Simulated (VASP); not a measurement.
# CdAg (P4/mmm) in VASP: a series of runs

The runs below take CdAg through single point, with PBEsol.

All numbers are computed with VASP 6.6.1; they aren't measurements. Logs are shortened: lines on timing, memory, paths and dates and some standing lists are left out, and cuts for length are marked.

### 1 The cell of the first run

It takes space group P4/mmm (No. 123, tetragonal). Conventional cell: a = 3.330 Å, b = 3.330 Å, c = 3.347 Å, α = 90.00°, β = 90.00°, γ = 90.00°. Cd (site symmetry 4/mmm) has 8 Ag at 2.89 Å and 6 Cd at 3.33 to 3.35 Å within 3.8 Å. Within 3.8 Å of Ag (site symmetry 4/mmm) lie 8 Cd at 2.89 Å and 6 Ag at 3.33 to 3.35 Å.

### 2 Single point, PBEsol (strain +0.0050 x Voigt [0, 0, 1, 0, 0, 0])

Contents of INCAR:

```
SYSTEM = CdAg
ALGO = Fast ; EDIFF = 1E-6
ENCUT = 520 ; GGA = PS
ISIF = 2 ; ISMEAR = 0
LASPH = .True. ; LCHARG = .True.
LELF = .True. ; LREAL = .False.
LVHAR = .True. ; LWAVE = .False.
NBANDS = 18 ; NELM = 60
PREC = Accurate ; SIGMA = 0.15
```

Contents of KPOINTS:

```
k-points
0
Gamma
  14 14 14
  0 0 0
```

Contents of POSCAR:

```
CdAg
1.0
    3.3300000000      0.0000000000      0.0000000000
    0.0000000000      3.3300000000      0.0000000000
    0.0000000000      0.0000000000      3.3466500000
Cd Ag
1 1
Direct
    0.5000000000      0.5000000000      0.5000000000
    0.0000000000      0.0000000000      0.0000000000
```

Potentials or basis: VASP PAW PBE potentials, release 64 (Cd, Ag).

Launch:

```console
cat potpaw_PBE.64/Cd/POTCAR potpaw_PBE.64/Ag/POTCAR > POTCAR
mpirun -np 1 vasp_std > vasp.out
```

OUTCAR:

```text
SYSTEM = CdAg
   EDIFF = 1E-6
   ENCUT = 520
   GGA = PS
   ISIF = 2
   ISMEAR = 0
   LASPH = .True.
   LREAL = .False.
   NELM = 60
   PREC = Accurate

 ion  position               nearest neighbor table
   1  0.500  0.500  0.500-   2 2.89   2 2.89   2 2.89   2 2.89   2 2.89   2 2.89   2 2.89   2 2.89

   2  0.000  0.000  0.000-   1 2.89   1 2.89   1 2.89   1 2.89   1 2.89   1 2.89   1 2.89   1 2.89

  LATTYP: Found a simple tetragonal cell.
 ALAT       =     3.3300000000
 C/A-ratio  =     1.0050000000

  Lattice vectors:

 A1 = (   3.3300000000,   0.0000000000,   0.0000000000)
 A2 = (   0.0000000000,   3.3300000000,   0.0000000000)
 A3 = (   0.0000000000,   0.0000000000,   3.3466500000)

Analysis of symmetry for initial positions (statically):
=====================================================================
 Subroutine PRICEL returns:
 Original cell was already a primitive cell.

 Routine SETGRP: Setting up the symmetry group for a
 simple tetragonal supercell.

 Subroutine GETGRP returns: Found 16 space group operations
 (whereof 16 operations were pure point group operations)
 out of a pool of 16 trial point group operations.

The static configuration has the point symmetry D_4h.

Analysis of symmetry for dynamics (positions and initial velocities):
=====================================================================
 Subroutine PRICEL returns:
 Original cell was already a primitive cell.

 Routine SETGRP: Setting up the symmetry group for a
 simple tetragonal supercell.

 Subroutine GETGRP returns: Found 16 space group operations
 (whereof 16 operations were pure point group operations)
 out of a pool of 16 trial point group operations.

The dynamic configuration has the point symmetry D_4h.

 Subroutine INISYM returns: Found 16 space group operations
 (whereof 16 operations are pure point group operations),
 and found     1 'primitive' translations

----------------------------------------------------------------------------------------

                                     Primitive cell

  volume of cell :      37.1107

  direct lattice vectors                    reciprocal lattice vectors
     3.330000000  0.000000000  0.000000000     0.300300300  0.000000000  0.000000000
     0.000000000  3.330000000  0.000000000     0.000000000  0.300300300  0.000000000
     0.000000000  0.000000000  3.346650000     0.000000000  0.000000000  0.298806269

  length of vectors
     3.330000000  3.330000000  3.346650000     0.300300300  0.300300300  0.298806269

  position of ions in fractional coordinates (direct lattice)
     0.500000000  0.500000000  0.500000000
     0.000000000  0.000000000  0.000000000

  ion indices of the primitive-cell ions
   primitive index   ion index
                 1           1
                 2           2

----------------------------------------------------------------------------------------

 KPOINTS: k-points

Automatic generation of k-mesh.
 Grid dimensions read from file:
 generate k-points for:   14   14   14

 Generating k-lattice:

  Cartesian coordinates                     Fractional coordinates (reciprocal lattice)
     0.021450021  0.000000000  0.000000000     0.071428571  0.000000000  0.000000000
     0.000000000  0.021450021  0.000000000     0.000000000  0.071428571  0.000000000
     0.000000000  0.000000000  0.021343305     0.000000000  0.000000000  0.071428571

  Length of vectors
     0.021450021  0.021450021  0.021343305

  Shift w.r.t. Gamma in fractional coordinates (k-lattice)
     0.000000000  0.000000000  0.000000000

 Subroutine IBZKPT returns following result:
 ===========================================

 Found    288 irreducible k-points:

 Following reciprocal coordinates:
            Coordinates               Weight
  0.000000  0.000000  0.000000      1.000000
  0.071429  0.000000  0.000000      4.000000
  0.142857  0.000000  0.000000      4.000000
  0.214286  0.000000  0.000000      4.000000
  0.285714  0.000000  0.000000      4.000000
  0.357143  0.000000  0.000000      4.000000
[... 16 lines left out ...]
  0.285714  0.214286  0.000000      8.000000
  0.357143  0.214286  0.000000      8.000000
 [... further k-points ...]
   k-points           NKPTS =    288   k-points in BZ     NKDIM =    288   number of bands    NBANDS=     18
   number of dos      NEDOS =    301   number of ions     NIONS =      2
   total plane-waves  NPLWV =  21952
   dimension x,y,z NGX =    28 NGY =   28 NGZ =   28
   dimension x,y,z NGXF=    56 NGYF=   56 NGZF=   56
   ions per type =               1   1
   NGX,Y,Z   is equivalent  to a cutoff of  13.98, 13.98, 13.91 a.u.
   NGXF,Y,Z  is equivalent  to a cutoff of  27.96, 27.96, 27.82 a.u.
 SYSTEM =  CdAg
   PREC   = accura    normal or accurate (medium, high low for compatibility)
   ISTART =      0    job   : 0-new  1-cont  2-samecut
   ICHARG =      2    charge: 1-file 2-atom 10-const
   ISPIN  =      1    spin polarized calculation?
   LNONCOLLINEAR =      F non collinear calculations
   LSORBIT =      F    spin-orbit coupling
   LASPH  =      T    aspherical Exc in radial PAW
   ENCUT  =  520.0 eV  38.22 Ry    6.18 a.u.   6.19  6.19  6.22*2*pi/ulx,y,z
   NELM   =     60;   NELMIN=  2; NELMDL= -5     # of ELM steps
   EDIFF  = 0.1E-05   stopping-criterion for ELM
   LREAL  =      F    real-space projection
   EDIFFG = 0.1E-04   stopping-criterion for IOM
   NSW    =      0    number of steps for IOM
   IBRION =     -1    ionic relax: 0-MD 1-quasi-New 2-CG
   NFREE  =      0    steps in history (QN), initial steepest desc. (CG)
   ISIF   =      2    stress and relaxation
   ISYM   =      2    0-nonsym 1-usesym 2-fastsym
   POTIM  = 0.5000    time-step for ionic-motion
   TEBEG  =    0.0;   TEEND  =   0.0 temperature during run
   PSTRESS=    0.0 pullay stress
   NELECT =      23.0000    total number of electrons
   NUPDOWN=      -1.0000    fix difference up-down
   EMIN   =  10.00;   EMAX   =-10.00  energy-range for DOS
   EFERMI =   0.00;   METHOD = LEGACY
   ISMEAR =     0;   SIGMA  =   0.15  broadening in eV -4-tet -1-fermi 0-gaus
   EFERMI_NEDOS =   21; number of points for ismear=-14 and -15
   IALGO  =     68    algorithm
   IMIX   =      4    mixing-type and parameters
     AMIX     =   0.40;   BMIX     =  1.00
     AMIX_MAG =   1.60;   BMIX_MAG =  1.00
  volume/ion in A,a.u.               =      18.56       125.22
  Fermi-wavevector in a.u.,A,eV,Ry     =   1.395783  2.637647 26.507003  1.948210
  Thomas-Fermi vector in A             =   2.519201
   LORBIT       =      0    0 simple, 1 ext, 2 COOP (PROOUT), +10 PAW based schemes
   GGA     = PS    functional components
   LHFCALC =     F    Hartree Fock is set to
   AEXX    =    0.0000 exact exchange contribution
   IVDW    =     0    specifies the selected vdW correction
   LEPSILON=     F    determine dielectric tensor
   LRPA    =     F    only Hartree local field effects (RPA)
 non-spin polarized calculation
 RMM-DIIS sequential band-by-band and
 Gauss-broadening in eV      SIGMA  =   0.15
  energy-cutoff  :      520.00
  volume of cell :       37.11
 maximum number of plane-waves:      1021
 NGX is ok and might be reduce to    28
   NGX = 13   NGY = 13   NGZ = 13

 number of electron      22.9999996 magnetization

 Free energy of the ion-electron system (eV)
  ---------------------------------------------------
  ext. energy  EPLUGINS =         0.00000000
  ---------------------------------------------------
  free energy    TOTEN  =        -4.65273231 eV

  energy without entropy =       -4.64775141  energy(sigma->0) =       -4.65024186

 E-fermi :   5.6251     XC(G=0): -11.9964

 val. band max:        5.5459801255   @ k =   0.0000   0.0000   0.2857
 cond. band min:       5.6308672124   @ k =   0.2857   0.0000   0.0000
 fundamental gap:      0.0848870869
 Fermi energy:         5.6251257510

 k-point     1 :       0.0000    0.0000    0.0000
  band No.  band energies     occupation
      1      -3.7550      2.00000
      2      -3.7501      2.00000
      3      -3.1885      2.00000
      4      -3.0513      2.00000
      5      -3.0513      2.00000
      6      -3.0429      2.00000
[... 10 lines left out ...]
     17      16.4173      0.00000
     18      22.5122      0.00000

 k-point     2 :       0.0714    0.0000    0.0000
  band No.  band energies     occupation
      1      -3.7410      2.00000
      2      -3.7264      2.00000
      3      -3.1093      2.00000
      4      -3.0580      2.00000
      5      -3.0496      2.00000
      6      -3.0452      2.00000
[... 10 lines left out ...]
     17      16.9154      0.00000
     18      22.1846      0.00000

 k-point     3 :       0.1429    0.0000    0.0000
  band No.  band energies     occupation
      1      -3.7102      2.00000
      2      -3.6539      2.00000
      3      -3.0766      2.00000
      4      -3.0683      2.00000
      5      -3.0281      2.00000
      6      -2.8699      2.00000
[... 10 lines left out ...]
     17      18.4474      0.00000
     18      21.4137      0.00000

 k-point     4 :       0.2143    0.0000    0.0000
  band No.  band energies     occupation
      1      -3.6652      2.00000
      2      -3.5537      2.00000
      3      -3.1033      2.00000
      4      -3.0951      2.00000
      5      -3.0031      2.00000
      6      -2.4721      2.00000
[... 375 lines left out ...]
      4      -3.1719      2.00000
      5      -3.0345      2.00000
      6      -1.7198      2.00000
[... 10 lines left out ...]
     17      20.2028      0.00000
     18      20.4421      0.00000

 k-point    23 :       0.2857    0.2143    0.0000
  band No.  band energies     occupation
      1      -3.5308      2.00000
      2      -3.3611      2.00000
      3      -3.2523      2.00000
      4      -3.2053      2.00000
      5      -3.0594      2.00000
      6      -1.2228      2.00000
[... 10 lines left out ...]
     17      19.5106      0.00000
     18      20.3913      0.00000

 k-point    24 :       0.3571    0.2143    0.0000
  band No.  band energies     occupation
      1      -3.5015      2.00000
      2      -3.4185      2.00000
      3      -3.2328      2.00000
      4      -3.1501      2.00000
      5      -3.0850      2.00000
      6      -0.6883      2.00000
[... 10 lines left out ...]
     17      18.7511      0.00000
     18      19.0614      0.00000

 [... further k-points ...]
[... 5 lines left out ...]
  --------------------------------------------------------------------------------------
  -------------------------------------------------------------------------------------
  Total       -0.4377584     -0.4377584     -0.4395413      0.0000000      0.0000000      0.0000000
  in kB      -18.8993257    -18.8993257    -18.9762987      0.0000000      0.0000000      0.0000000
  external PRESSURE =     -18.9249834 kB  Pullay stress =       0.0000000 kB

 VOLUME and BASIS-vectors are now :
 -----------------------------------------------------------------------------
  energy-cutoff  :      520.00
  volume of cell :       37.11
      direct lattice vectors                 reciprocal lattice vectors
     3.330000000  0.000000000  0.000000000     0.300300300  0.000000000  0.000000000
     0.000000000  3.330000000  0.000000000     0.000000000  0.300300300  0.000000000
     0.000000000  0.000000000  3.346650000     0.000000000  0.000000000  0.298806269

 POSITION                                       TOTAL-FORCE (eV/Angst)
 -----------------------------------------------------------------------------------
      1.66500      1.66500      1.67332         0.000000      0.000000      0.000000
      0.00000      0.00000      0.00000         0.000000      0.000000      0.000000
 -----------------------------------------------------------------------------------
    total drift:                                0.000000      0.000000      0.000000

  FREE ENERGIE OF THE ION-ELECTRON SYSTEM (eV)
  ---------------------------------------------------
  free  energy   TOTEN  =        -4.6527323138 eV

  energy  without entropy=       -4.6477514067  energy(sigma->0) =       -4.65024186
```

Run time: 4.2 min. Hardware: 1 thread of Intel Xeon 8259CL, shared host; peak memory 0.32 GiB.

What came out:

| Quantity | Value |
| --- | --- |
| Free energy | -4.6527 eV |
| Pressure | -1.9 GPa |
| Band gap on the k mesh | zero (an odd number of electrons rules out a gap without spin polarisation) |

Caveat: the cell differs from its parent crystal (strain +0.0050 x Voigt [0, 0, 1, 0, 0, 0]); the PAW data sets were made with another functional, which shifts forces and pressure a little.

### 3 Single point, PBEsol (strain +0.0100 x Voigt [0, 0, 1, 0, 0, 0])

Contents of INCAR:

```
ALGO     = Fast           # electronic algorithm
EDIFF    = 1E-6           # SCF threshold, eV
ENCUT    = 520            # plane-wave cutoff, eV
GGA      = PS             # functional
ISIF     = 2              # what is computed and relaxed
ISMEAR   = 0              # smearing method
LASPH    = True           # aspherical terms in the spheres
LCHARG   = True           # write CHGCAR
LELF     = True           # ELF
LREAL    = False          # projectors in reciprocal space
LVHAR    = True         
LWAVE    = False          # write WAVECAR
NBANDS   = 18             # bands
NELM     = 80             # most SCF steps
PREC     = Accurate       # precision mode
SIGMA    = 0.15           # smearing width, eV
```

Contents of KPOINTS:

```
k-points
0
Gamma
  14 14 14
```

Edit POSCAR of step 2 so:

```diff
@@ -4,3 +4,3 @@
     0.0000000000      3.3300000000      0.0000000000
-    0.0000000000      0.0000000000      3.3466500000
+    0.0000000000      0.0000000000      3.3633000000
 Cd Ag
```

Potentials or basis: VASP PAW PBE potentials, release 64 (Cd, Ag).

Launch:

```console
cat potpaw_PBE.64/Cd/POTCAR potpaw_PBE.64/Ag/POTCAR > POTCAR
mpirun -np 1 vasp_std > vasp.out
```

Wall time 4.1 min (1 thread of Intel Xeon 8259CL, shared host); peak memory 0.32 GiB.

The run converged. Its results:

```yaml
Free_energy: -4.6503 eV
Pressure: -2.3 GPa
Band_gap_on_the_k_mesh: zero (an odd number of electrons rules out a gap without spin polarisation)
```

Levels at points of the mesh, in eV from the Fermi level:
```
           k point  band 8  band 9  band 10  band 11  band 12  band 13  band 14  band 15  band 16  band 17
(0.00, 0.00, 0.00)   -5.15   -4.30    -4.30    -4.29     4.79     5.07     5.07     9.42    10.66    10.80
(0.50, 0.00, 0.00)   -4.97   -4.93    -4.68    -4.46    -2.84    10.09    10.34    10.46    10.73    11.15
(0.50, 0.50, 0.00)   -4.40   -4.40    -4.03    -1.42    -1.42     1.40     1.87    11.03    11.67    11.67
(0.00, 0.00, 0.50)   -4.93   -4.93    -4.77    -4.45    -2.93    10.25    10.25    10.65    10.65    11.37
(0.50, 0.00, 0.50)   -4.39   -4.38    -4.05    -1.48    -1.46     1.31     1.77    11.24    11.84    11.85
(0.50, 0.50, 0.50)   -5.74   -4.03    -4.01     2.30     4.09     4.09     4.13     4.22     4.22     4.30
```

Caveat: the cell differs from its parent crystal (strain +0.0100 x Voigt [0, 0, 1, 0, 0, 0]); the PAW data sets were made with another functional, which shifts forces and pressure a little.

(Continued in part 2 of 2.)

The gap in the log of VASP goes by the Fermi energy; the results here count the filled bands.